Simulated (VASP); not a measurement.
# Nb2AlC (P6_3/mmc) in VASP: relaxation of cell and atoms with PBEsol

Aim: the relaxation of cell and atoms of Nb2AlC with PBEsol.

Program: VASP 6.6.1. These are calculated values, not measurements. Logs are shortened: lines on timing, memory, paths and dates and some standing lists are left out, and cuts for length are marked.

## (1) The cell of the first run

The structure is hexagonal, space group P6_3/mmc (No. 194). Conventional cell: a = 3.118 Å, b = 3.118 Å, c = 13.938 Å, α = 90.00°, β = 90.00°, γ = 120.00°. Within 3.8 Å of Al (site symmetry -6m2) lie 6 Nb at 2.88 Å and 6 Al at 3.12 Å. Within 2.9 Å of Nb (site symmetry 3m) lie 3 C at 2.19 Å and 3 Al at 2.88 Å. Within 2.9 Å of C (site symmetry -3m) lie 6 Nb at 2.19 Å.

## (2) Relaxation of cell and atoms, PBEsol

INCAR

```
SYSTEM = Nb2AlC
  PREC = Accurate
  ENCUT = 600
  EDIFF = 1E-6
  ISMEAR = 0
  SIGMA = 0.1
  LREAL = .False.
  LASPH = .True.
  NELM = 100
  ALGO = Normal
  ISIF = 3
  LWAVE = .False.
  LCHARG = .False.
  GGA = PS
  IBRION = 2
  NSW = 70
  EDIFFG = -0.005
```

KPOINTS

```
Automatic mesh
0
Gamma
  15 15 4
  0 0 0
```

POSCAR

```
Nb2AlC
1.0
    3.1184250909      0.0000000000      0.0000000000
   -1.5592125454      2.7006353485      0.0000000000
    0.0000000000      0.0000000000     13.9376198955
Al Nb C
2 4 2
Direct
    0.3333333333      0.6666666667      0.7500000000
    0.6666666667      0.3333333333      0.2500000000
    0.3333333333      0.6666666667      0.0889836084
    0.6666666667      0.3333333333      0.5889836084
    0.6666666667      0.3333333333      0.9110163916
    0.3333333333      0.6666666667      0.4110163916
    0.0000000000      0.0000000000      0.0000000000
    0.0000000000      0.0000000000      0.5000000000
```

Potentials or basis: VASP PAW PBE potentials, release 64 (Al, Nb_sv, C).

Started as:

```
> cat potpaw_PBE.64/Al/POTCAR potpaw_PBE.64/Nb_sv/POTCAR potpaw_PBE.64/C/POTCAR > POTCAR
> mpirun -np 1 vasp_std > vasp.out
```

OUTCAR:

```text
SYSTEM = Nb2AlC
   PREC = Accurate
   ENCUT = 600
   EDIFF = 1E-6
   ISMEAR = 0
   LREAL = .False.
   LASPH = .True.
   NELM = 100
   ISIF = 3
   GGA = PS
   IBRION = 2
   NSW = 70
   EDIFFG = -0.005

 ion  position               nearest neighbor table
   1  0.333  0.667  0.750-   4 2.88   5 2.88   4 2.88   5 2.88   4 2.88   5 2.88
   2  0.667  0.333  0.250-   3 2.88   6 2.88   3 2.88   6 2.88   3 2.88   6 2.88
   3  0.333  0.667  0.089-   7 2.19   7 2.19   7 2.19   2 2.88   2 2.88   2 2.88
   4  0.667  0.333  0.589-   8 2.19   8 2.19   8 2.19   1 2.88   1 2.88   1 2.88
   5  0.667  0.333  0.911-   7 2.19   7 2.19   7 2.19   1 2.88   1 2.88   1 2.88
   6  0.333  0.667  0.411-   8 2.19   8 2.19   8 2.19   2 2.88   2 2.88   2 2.88
   7  0.000  0.000  0.000-   3 2.19   5 2.19   3 2.19   5 2.19   5 2.19   3 2.19
   8  0.000  0.000  0.500-   4 2.19   6 2.19   6 2.19   4 2.19   4 2.19   6 2.19

  LATTYP: Found a hexagonal cell.
 ALAT       =     3.1184250909
 C/A-ratio  =     4.4694419424

  Lattice vectors:

 A1 = (   3.1184250909,   0.0000000000,   0.0000000000)
 A2 = (  -1.5592125454,   2.7006353485,   0.0000000000)
 A3 = (   0.0000000000,   0.0000000000,  13.9376198955)

Analysis of symmetry for initial positions (statically):
=====================================================================
 Subroutine PRICEL returns:
 Original cell was already a primitive cell.

 Routine SETGRP: Setting up the symmetry group for a
 hexagonal supercell.

 Subroutine GETGRP returns: Found 24 space group operations
 (whereof 12 operations were pure point group operations)
 out of a pool of 24 trial point group operations.

The static configuration has the point symmetry D_3d.
 The point group associated with its full space group is D_6h.

Analysis of symmetry for dynamics (positions and initial velocities):
=====================================================================
 Subroutine PRICEL returns:
 Original cell was already a primitive cell.

 Routine SETGRP: Setting up the symmetry group for a
 hexagonal supercell.

 Subroutine GETGRP returns: Found 24 space group operations
 (whereof 12 operations were pure point group operations)
 out of a pool of 24 trial point group operations.

The dynamic configuration has the point symmetry D_3d.
 The point group associated with its full space group is D_6h.

 Subroutine INISYM returns: Found 24 space group operations
 (whereof 12 operations are pure point group operations),
 and found     1 'primitive' translations

----------------------------------------------------------------------------------------

                                     Primitive cell

  volume of cell :     117.3789

  direct lattice vectors                    reciprocal lattice vectors
     3.118425091  0.000000000  0.000000000     0.320674690  0.185141619  0.000000000
    -1.559212545  2.700635349  0.000000000     0.000000000  0.370283237  0.000000000
     0.000000000  0.000000000 13.937619895     0.000000000  0.000000000  0.071748262

  length of vectors
     3.118425091  3.118425091 13.937619895     0.370283237  0.370283237  0.071748262

  position of ions in fractional coordinates (direct lattice)
     0.333333333  0.666666667  0.750000000
     0.666666667  0.333333333  0.250000000
     0.333333333  0.666666667  0.088983608
     0.666666667  0.333333333  0.588983608
     0.666666667  0.333333333  0.911016392
     0.333333333  0.666666667  0.411016392
     0.000000000  0.000000000  0.000000000
     0.000000000  0.000000000  0.500000000

  ion indices of the primitive-cell ions
   primitive index   ion index
                 1           1
                 2           2
                 3           3
                 4           4
                 5           5
                 6           6
                 7           7
                 8           8

----------------------------------------------------------------------------------------

 KPOINTS: Automatic mesh

Automatic generation of k-mesh.
 Grid dimensions read from file:
 generate k-points for:   15   15    4

 Generating k-lattice:

  Cartesian coordinates                     Fractional coordinates (reciprocal lattice)
     0.021378313  0.012342775  0.000000000     0.066666667  0.000000000  0.000000000
     0.000000000  0.024685549  0.000000000     0.000000000  0.066666667  0.000000000
     0.000000000  0.000000000  0.017937065     0.000000000  0.000000000  0.250000000

  Length of vectors
     0.024685549  0.024685549  0.017937065

  Shift w.r.t. Gamma in fractional coordinates (k-lattice)
     0.000000000  0.000000000  0.000000000

 Subroutine IBZKPT returns following result:
 ===========================================

 Found     81 irreducible k-points:

 Following reciprocal coordinates:
            Coordinates               Weight
  0.000000  0.000000  0.000000      1.000000
  0.066667  0.000000  0.000000      6.000000
  0.133333  0.000000  0.000000      6.000000
  0.200000  0.000000  0.000000      6.000000
  0.266667  0.000000  0.000000      6.000000
  0.333333  0.000000  0.000000      6.000000
[... 16 lines left out ...]
  0.333333  0.200000  0.000000     12.000000
  0.400000  0.200000  0.000000      6.000000
 [... further k-points ...]
   k-points           NKPTS =     81   k-points in BZ     NKDIM =     81   number of bands    NBANDS=     39
   number of dos      NEDOS =    301   number of ions     NIONS =      8
   total plane-waves  NPLWV =  87808
   dimension x,y,z NGX =    28 NGY =   28 NGZ =  112
   dimension x,y,z NGXF=    56 NGYF=   56 NGZF=  224
   ions per type =               2   4   2
   NGX,Y,Z   is equivalent  to a cutoff of  14.93, 14.93, 13.36 a.u.
   NGXF,Y,Z  is equivalent  to a cutoff of  29.85, 29.85, 26.72 a.u.
 SYSTEM =  Nb2AlC
   PREC   = accura    normal or accurate (medium, high low for compatibility)
   ISTART =      0    job   : 0-new  1-cont  2-samecut
   ICHARG =      2    charge: 1-file 2-atom 10-const
   ISPIN  =      1    spin polarized calculation?
   LNONCOLLINEAR =      F non collinear calculations
   LSORBIT =      F    spin-orbit coupling
   LASPH  =      T    aspherical Exc in radial PAW
   ENCUT  =  600.0 eV  44.10 Ry    6.64 a.u.   6.23  6.23 27.84*2*pi/ulx,y,z
   NELM   =    100;   NELMIN=  2; NELMDL= -5     # of ELM steps
   EDIFF  = 0.1E-05   stopping-criterion for ELM
   LREAL  =      F    real-space projection
   EDIFFG = -.5E-02   stopping-criterion for IOM
   NSW    =     70    number of steps for IOM
   IBRION =      2    ionic relax: 0-MD 1-quasi-New 2-CG
   NFREE  =      1    steps in history (QN), initial steepest desc. (CG)
   ISIF   =      3    stress and relaxation
   ISYM   =      2    0-nonsym 1-usesym 2-fastsym
   POTIM  = 0.5000    time-step for ionic-motion
   TEBEG  =    0.0;   TEEND  =   0.0 temperature during run
   PSTRESS=    0.0 pullay stress
   NELECT =      66.0000    total number of electrons
   NUPDOWN=      -1.0000    fix difference up-down
   EMIN   =  10.00;   EMAX   =-10.00  energy-range for DOS
   EFERMI =   0.00;   METHOD = LEGACY
   ISMEAR =     0;   SIGMA  =   0.10  broadening in eV -4-tet -1-fermi 0-gaus
   EFERMI_NEDOS =   21; number of points for ismear=-14 and -15
   IALGO  =     38    algorithm
   IMIX   =      4    mixing-type and parameters
     AMIX     =   0.40;   BMIX     =  1.00
     AMIX_MAG =   1.60;   BMIX_MAG =  1.00
  volume/ion in A,a.u.               =      14.67        99.01
  Fermi-wavevector in a.u.,A,eV,Ry     =   1.351220  2.553436 24.841469  1.825796
  Thomas-Fermi vector in A             =   2.478660
   LORBIT       =      0    0 simple, 1 ext, 2 COOP (PROOUT), +10 PAW based schemes
   GGA     = PS    functional components
   LHFCALC =     F    Hartree Fock is set to
   AEXX    =    0.0000 exact exchange contribution
   IVDW    =     0    specifies the selected vdW correction
   LEPSILON=     F    determine dielectric tensor
   LRPA    =     F    only Hartree local field effects (RPA)
 conjugate gradient relaxation of ions
 non-spin polarized calculation
 Gauss-broadening in eV      SIGMA  =   0.10
  energy-cutoff  :      600.00
  volume of cell :      117.38
 maximum number of plane-waves:      3944
 NGX is ok and might be reduce to    28
   NGX = 13   NGY = 13   NGZ = 55

--------------------------------------- Ionic step        1  -------------------------------------------

 number of electron      66.0000002 magnetization

 Free energy of the ion-electron system (eV)
  ---------------------------------------------------
  ext. energy  EPLUGINS =         0.00000000
  ---------------------------------------------------
  free energy    TOTEN  =       -75.93452278 eV

  energy without entropy =      -75.91311008  energy(sigma->0) =      -75.92381643

------------------------ aborting loop because EDIFF is reached ----------------------------------------

  FORCE on cell =-STRESS in cart. coord.  units (eV):
  Direction    XX          YY          ZZ          XY          YZ          ZX
  --------------------------------------------------------------------------------------
  -------------------------------------------------------------------------------------
  Total       -3.8376693     -3.8376693     -3.7388497     -0.0000000      0.0000000      0.0000000
  in kB      -52.3827447    -52.3827447    -51.0338949     -0.0000000      0.0000000      0.0000000
  external PRESSURE =     -51.9331281 kB  Pullay stress =       0.0000000 kB
[... 195 lines left out ...]
  energy  without entropy=      -75.9621776865  energy(sigma->0) =      -75.97266964

--------------------------------------- Ionic step        6  -------------------------------------------

 number of electron      66.0000001 magnetization

 Free energy of the ion-electron system (eV)
  ---------------------------------------------------
  ext. energy  EPLUGINS =         0.00000000
  ---------------------------------------------------
  free energy    TOTEN  =       -75.98321753 eV

  energy without entropy =      -75.96232763  energy(sigma->0) =      -75.97277258

 E-fermi :  10.4809     XC(G=0): -12.1055

 val. band max:       10.4518940637   @ k =   0.0667   0.0667   0.0000
 cond. band min:      10.4836872892   @ k =   0.2667   0.1333   0.2500
 fundamental gap:      0.0317932255
 Fermi energy:        10.4809163434

 k-point     1 :       0.0000    0.0000    0.0000
  band No.  band energies     occupation
      1     -44.4987      2.00000
      2     -44.4985      2.00000
      3     -44.4096      2.00000
      4     -44.4094      2.00000
      5     -21.0216      2.00000
      6     -21.0140      2.00000
[... 997 lines left out ...]
     38      12.7330      0.00000
     39      12.9464      0.00000

 [... further k-points ...]
[... 5 lines left out ...]
  --------------------------------------------------------------------------------------
  -------------------------------------------------------------------------------------
  Total        0.0096624      0.0096624      0.0079467      0.0000000      0.0000000      0.0000000
  in kB        0.1352718      0.1352718      0.1112514      0.0000000      0.0000000      0.0000000
  external PRESSURE =       0.1272650 kB  Pullay stress =       0.0000000 kB
[... 23 lines left out ...]
  FREE ENERGIE OF THE ION-ELECTRON SYSTEM (eV)
  ---------------------------------------------------
  free  energy   TOTEN  =       -75.9832175334 eV

  energy  without entropy=      -75.9623276293  energy(sigma->0) =      -75.97277258

 reached required accuracy - stopping structural energy minimisation
```

Run time: 46 min. Hardware: 1 thread of Intel Xeon Platinum 8124M at 3.00GHz (Skylake/Cascade Lake), shared host; peak memory 0.56 GiB.

What came out:

* Free energy: -75.9832 eV
* Relaxed volume: 14.31 Å³/atom
* Relaxed cell: a = 3.090 Å, b = 3.090 Å, c = 13.841 Å, α = 90.00°, β = 90.00°, γ = 120.00°
* Space group after relaxing (to 0.05 Å): P6_3/mmc (No. 194)
* Energy gained by relaxing: 6.1 meV/atom
* Ionic steps: 6
* Pressure after relaxing: 0.0 GPa
* Band gap on the k mesh: zero (band 33 reaches 11.98 eV, above the bottom of band 34 at 9.54 eV)

The path:
```tsv
step	energy change (eV)	largest force (eV/Å)	pressure (GPa)	volume (Å³)
1	0.0000	0.2885	-5.19	117.38
2	0.1487	0.9105	11.64	109.48
3	-0.0478	0.0726	-0.17	114.70
4	-0.0478	0.0798	-0.06	114.64
5	-0.0486	0.0200	-0.01	114.49
6	-0.0487	0.0020	0.01	114.44
```

Final structure:
```
CELL_PARAMETERS angstrom
3.08986 0.00000 0.00000
-1.54493 2.67590 0.00000
0.00000 0.00000 13.84140
ATOMIC_POSITIONS crystal
Al 0.33333 0.66667 0.75000
Al 0.66667 0.33333 0.25000
Nb 0.33333 0.66667 0.08897
Nb 0.66667 0.33333 0.58897
Nb 0.66667 0.33333 0.91103
Nb 0.33333 0.66667 0.41103
C 0.00000 0.00000 0.00000
C 0.00000 0.00000 0.50000
```

Levels at points of the mesh, in eV from the Fermi level:
| k point | band 31 | band 32 | band 33 | band 34 | band 35 | band 36 |
| --- | --- | --- | --- | --- | --- | --- |
| (0.00, 0.00, 0.00) | -0.35 | -0.35 | -0.33 | -0.33 | 1.07 | 1.07 |
| (0.00, 0.00, 0.50) | -0.34 | -0.34 | -0.34 | -0.34 | 1.12 | 1.12 |

Caveat: the PAW data sets were made with another functional, which shifts forces and pressure a little.
